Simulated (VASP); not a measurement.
# Band gap of BaO: cutoff, mesh and cell, part 2 of 2

Aim: test what besides the functional moves the gap of BaO. The starting structure is a cell with measured lattice constants from the literature and the atomic positions of a computed structure of the Materials Project. Cell and atoms stay as given unless a step says otherwise.

VASP 6.6.1.

Results so far: reference 1.826 eV; cell and atoms relaxed by LDA 1.703 eV; no band path 1.826 eV.

## Step 5: Bands with a cutoff of 640 eV

Level of this step: LDA; plane waves and PAW (Ba_sv, O) (VASP).

Against step 2 the input has ENCUT = 640.

The input, INCAR:

```
SYSTEM = BaO
PREC = Accurate
ENCUT = 640
EDIFF = 1E-06
NELM = 100
ISMEAR = 0
SIGMA = 0.03
LREAL = .FALSE.
ALGO = Normal
GGA = CA
NBANDS = 20
LORBIT = 11
LWAVE = .FALSE.
LCHARG = .FALSE.
KPAR = 4
LASPH = .TRUE.
```

The input, POSCAR:

```
BaO
1.0
    0.0000000000      2.7695000000      2.7695000000
    2.7695000000      0.0000000000      2.7695000000
    2.7695000000      2.7695000000      0.0000000000
Ba O
1 1
Direct
    0.0000000000      0.0000000000      0.0000000000
    0.5000000000      0.5000000000      0.5000000000
```

The input, KPOINTS:

```
Automatic mesh
0
Gamma
6 6 6
0 0 0
```

The input, KPOINTS_OPT:

```
Line mode
10
Line-mode
Reciprocal
  0.00000000   0.00000000   0.00000000 GAMMA
  0.50000000   0.00000000   0.50000000 X

  0.50000000   0.00000000   0.50000000 X
  0.50000000   0.25000000   0.75000000 W

  0.50000000   0.25000000   0.75000000 W
  0.37500000   0.37500000   0.75000000 K

  0.37500000   0.37500000   0.75000000 K
  0.00000000   0.00000000   0.00000000 GAMMA

  0.00000000   0.00000000   0.00000000 GAMMA
  0.50000000   0.50000000   0.50000000 L

  0.50000000   0.50000000   0.50000000 L
  0.62500000   0.25000000   0.62500000 U

  0.62500000   0.25000000   0.62500000 U
  0.50000000   0.25000000   0.75000000 W

  0.50000000   0.25000000   0.75000000 W
  0.50000000   0.50000000   0.50000000 L

  0.50000000   0.50000000   0.50000000 L
  0.37500000   0.37500000   0.75000000 K

  0.62500000   0.25000000   0.62500000 U
  0.50000000   0.00000000   0.50000000 X
```

The projector-augmented-wave data sets are Ba_sv and O (LDA family, release 64).

On the command line:

```console
$ mpirun -np 4 vasp_std
```

The program printed:

```text
[... set-up lines as in an earlier step ...]
 entering main loop
       N       E                     dE             d eps       ncg     rms          rms(c)
DAV:   1     0.813229996612E+02    0.81323E+02   -0.85785E+03   640   0.883E+02
DAV:   2    -0.113790867189E+02   -0.92702E+02   -0.81421E+02   828   0.184E+02
DAV:   3    -0.156155028398E+02   -0.42364E+01   -0.41908E+01   808   0.349E+01
DAV:   4    -0.156706008898E+02   -0.55098E-01   -0.55075E-01   752   0.396E+00
[...]
DAV:  11    -0.131035487168E+02    0.34618E-04   -0.21886E-04   736   0.102E-01    0.308E-02
DAV:  12    -0.131035410187E+02    0.76981E-05   -0.14636E-05   748   0.250E-02    0.723E-03
DAV:  13    -0.131035400888E+02    0.92994E-06   -0.13840E-06   736   0.876E-03
   1 F= -.13103540E+02 E0= -.13103540E+02  d E =-.205228E-11
 Start KPOINTS_OPT (optional k-point list driver)
k-point batch [1-16\100]
       N       E                     dE             ncg
DAV:   1    -0.540597378886E+03   -0.79241E+04      640
DAV:   2    -0.190837890332E+04   -0.13678E+04      832
DAV:   3    -0.197578301503E+04   -0.67404E+02      860
DAV:   4    -0.197647939791E+04   -0.69638E+00      788
DAV:   5    -0.197648745354E+04   -0.80556E-02      800
DAV:   6    -0.197648758163E+04   -0.12809E-03      796
DAV:   7    -0.197648758430E+04   -0.26708E-05      732
DAV:   8    -0.197648758436E+04   -0.58809E-07      532
[...]
k-point batch [97-100\100]
       N       E                     dE             ncg
DAV:   1     0.780920389532E+04   -0.26636E+04      160
DAV:   2     0.747346850600E+04   -0.33574E+03      200
DAV:   3     0.745802233962E+04   -0.15446E+02      212
DAV:   4     0.745786829390E+04   -0.15405E+00      200
DAV:   5     0.745786689214E+04   -0.14018E-02      192
DAV:   6     0.745786687438E+04   -0.17760E-04      208
DAV:   7     0.745786687409E+04   -0.29215E-06      180
```

Run time: 10 s. Hardware: 4 MPI ranks of Intel Xeon 6975P-C (Granite Rapids), shared host; peak memory 0.69 GiB.

Parts of OUTCAR (step 5):

```text
  Total       -0.6959459     -0.6959459     -0.6959459     -0.0000000      0.0000000      0.0000000
  in kB      -26.2453257    -26.2453257    -26.2453257     -0.0000000      0.0000000      0.0000000
  external PRESSURE =     -26.2453257 kB  Pullay stress =       0.0000000 kB

 POSITION                                       TOTAL-FORCE (eV/Angst)
 -----------------------------------------------------------------------------------
      0.00000      0.00000      0.00000         0.000000      0.000000      0.000000
      2.76950      2.76950      2.76950         0.000000      0.000000      0.000000
 -----------------------------------------------------------------------------------
    total drift:                                0.000000     -0.000000      0.000000

  FREE ENERGIE OF THE ION-ELECTRON SYSTEM (eV)
  ---------------------------------------------------
  free  energy   TOTEN  =       -13.1035400888 eV

  energy  without entropy=      -13.1035400888  energy(sigma->0) =      -13.10354009

[... 1 part as in an earlier step ...]

[... 2 further parts left out ...]
[key lines of the parts left out:]
E-fermi :   1.6602
```

With a cutoff of 640 eV the gap is 1.826 eV, +0.000 eV from the reference.

## Step 6: Bands with a 10×10×10 mesh

Against step 2 the input has a 10×10×10 mesh.

INCAR, as its differences from that of step 5:

```diff
@@ -2,3 +2,3 @@
 PREC = Accurate
-ENCUT = 640
+ENCUT = 460
 EDIFF = 1E-06
```

POSCAR is that of step 5.

The input, KPOINTS:

```
Automatic mesh
0
Gamma
10 10 10
0 0 0
```

KPOINTS_OPT is that of step 5.

On the command line:

```console
$ mpirun -np 4 vasp_std
```

The program printed:

```text
[... set-up lines as in an earlier step ...]
 entering main loop
       N       E                     dE             d eps       ncg     rms          rms(c)
DAV:   1     0.649819416289E+02    0.64982E+02   -0.69871E+03  1880   0.675E+02
DAV:   2    -0.124628092930E+02   -0.77445E+02   -0.70505E+02  2424   0.164E+02
DAV:   3    -0.156343538949E+02   -0.31715E+01   -0.31444E+01  2416   0.294E+01
DAV:   4    -0.156676906929E+02   -0.33337E-01   -0.33328E-01  2248   0.306E+00
[...]
DAV:  11    -0.131038852578E+02    0.39674E-04   -0.22137E-04  2140   0.101E-01    0.307E-02
DAV:  12    -0.131038780800E+02    0.71778E-05   -0.13440E-05  2124   0.235E-02    0.716E-03
DAV:  13    -0.131038771055E+02    0.97456E-06   -0.14089E-06  2172   0.893E-03
   1 F= -.13103877E+02 E0= -.13103877E+02  d E =-.430271E-12
 Start KPOINTS_OPT (optional k-point list driver)
k-point batch [1-47\100]
       N       E                     dE             ncg
DAV:   1    -0.221511859589E+04   -0.20718E+05     1880
DAV:   2    -0.570950173474E+04   -0.34944E+04     2440
DAV:   3    -0.585239844352E+04   -0.14290E+03     2416
DAV:   4    -0.585405155554E+04   -0.16531E+01     2248
DAV:   5    -0.585407614851E+04   -0.24593E-01     2344
DAV:   6    -0.585407660646E+04   -0.45796E-03     2260
DAV:   7    -0.585407661641E+04   -0.99457E-05     2164
DAV:   8    -0.585407661664E+04   -0.23496E-06     1416
[...]
k-point batch [95-100\100]
       N       E                     dE             ncg
DAV:   1     0.216083621338E+05   -0.36406E+04      240
DAV:   2     0.212082129153E+05   -0.40015E+03      316
DAV:   3     0.211923054383E+05   -0.15907E+02      336
DAV:   4     0.211921799720E+05   -0.12547E+00      292
DAV:   5     0.211921788429E+05   -0.11291E-02      304
DAV:   6     0.211921788288E+05   -0.14090E-04      296
DAV:   7     0.211921788286E+05   -0.19697E-06      256
```

The job ended after 10 s (4 MPI ranks; peak memory 0.66 GiB).

Parts of OUTCAR (step 6):

```text
  Total       -0.7611493     -0.7611493     -0.7611493     -0.0000000      0.0000000      0.0000000
  in kB      -28.7042581    -28.7042581    -28.7042581     -0.0000000      0.0000000      0.0000000
  external PRESSURE =     -28.7042581 kB  Pullay stress =       0.0000000 kB

  FREE ENERGIE OF THE ION-ELECTRON SYSTEM (eV)
  ---------------------------------------------------
  free  energy   TOTEN  =       -13.1038771055 eV

  energy  without entropy=      -13.1038771055  energy(sigma->0) =      -13.10387711

[... 2 parts as in an earlier step ...]

[... 2 further parts left out ...]
[key lines of the parts left out:]
E-fermi :   1.6606
```

With a 10×10×10 mesh the gap is 1.826 eV, +0.000 eV from the reference.

## Step 7: All runs side by side

| run | gap (eV) | change (eV) | core minutes |
| --- | --- | --- | --- |
| reference | 1.826 | - | 0.667 |
| cell and atoms relaxed by LDA | 1.703 | -0.122 | 0.64 |
| no band path | 1.826 | 0.0 | 0.2 |
| a cutoff of 640 eV | 1.826 | 0.0 | 0.667 |
| a 10×10×10 mesh | 1.826 | 0.0 | 0.68 |

Core minutes are wall time times ranks of the run shown, on a shared host.

## Step 8: Outcome

```yaml
reference_gap: 1.826 eV
gap_with_cell_and_atoms_relaxed_by_lda: 1.703 eV
gap_with_no_band_path: 1.826 eV
gap_with_a_cutoff_of_640_ev: 1.826 eV
gap_with_a_10x10x10_mesh: 1.826 eV
```

In words: Among the runs that read a gap along the path, the one with cell and atoms relaxed by LDA moves it most, by -0.122 eV. On finer settings it changes by +0.000 eV with a cutoff of 640 eV and +0.000 eV with a 10×10×10 mesh. The functional's own error isn't tested here. Further runs on this material are not shown.

[Lines on the potential files, build, host, timing and source positions are cut from VASP's logs without a mark.]

[Logs are printed without paths, hosts, clocks, repeated set-up lines and the standing remarks that a program may print on its own settings, such as how far it seeks lower states.]

[Hosts, paths, dates, database ids (printed as entryN), source tags and the programs' standing remarks are cut or masked in the printed files.]
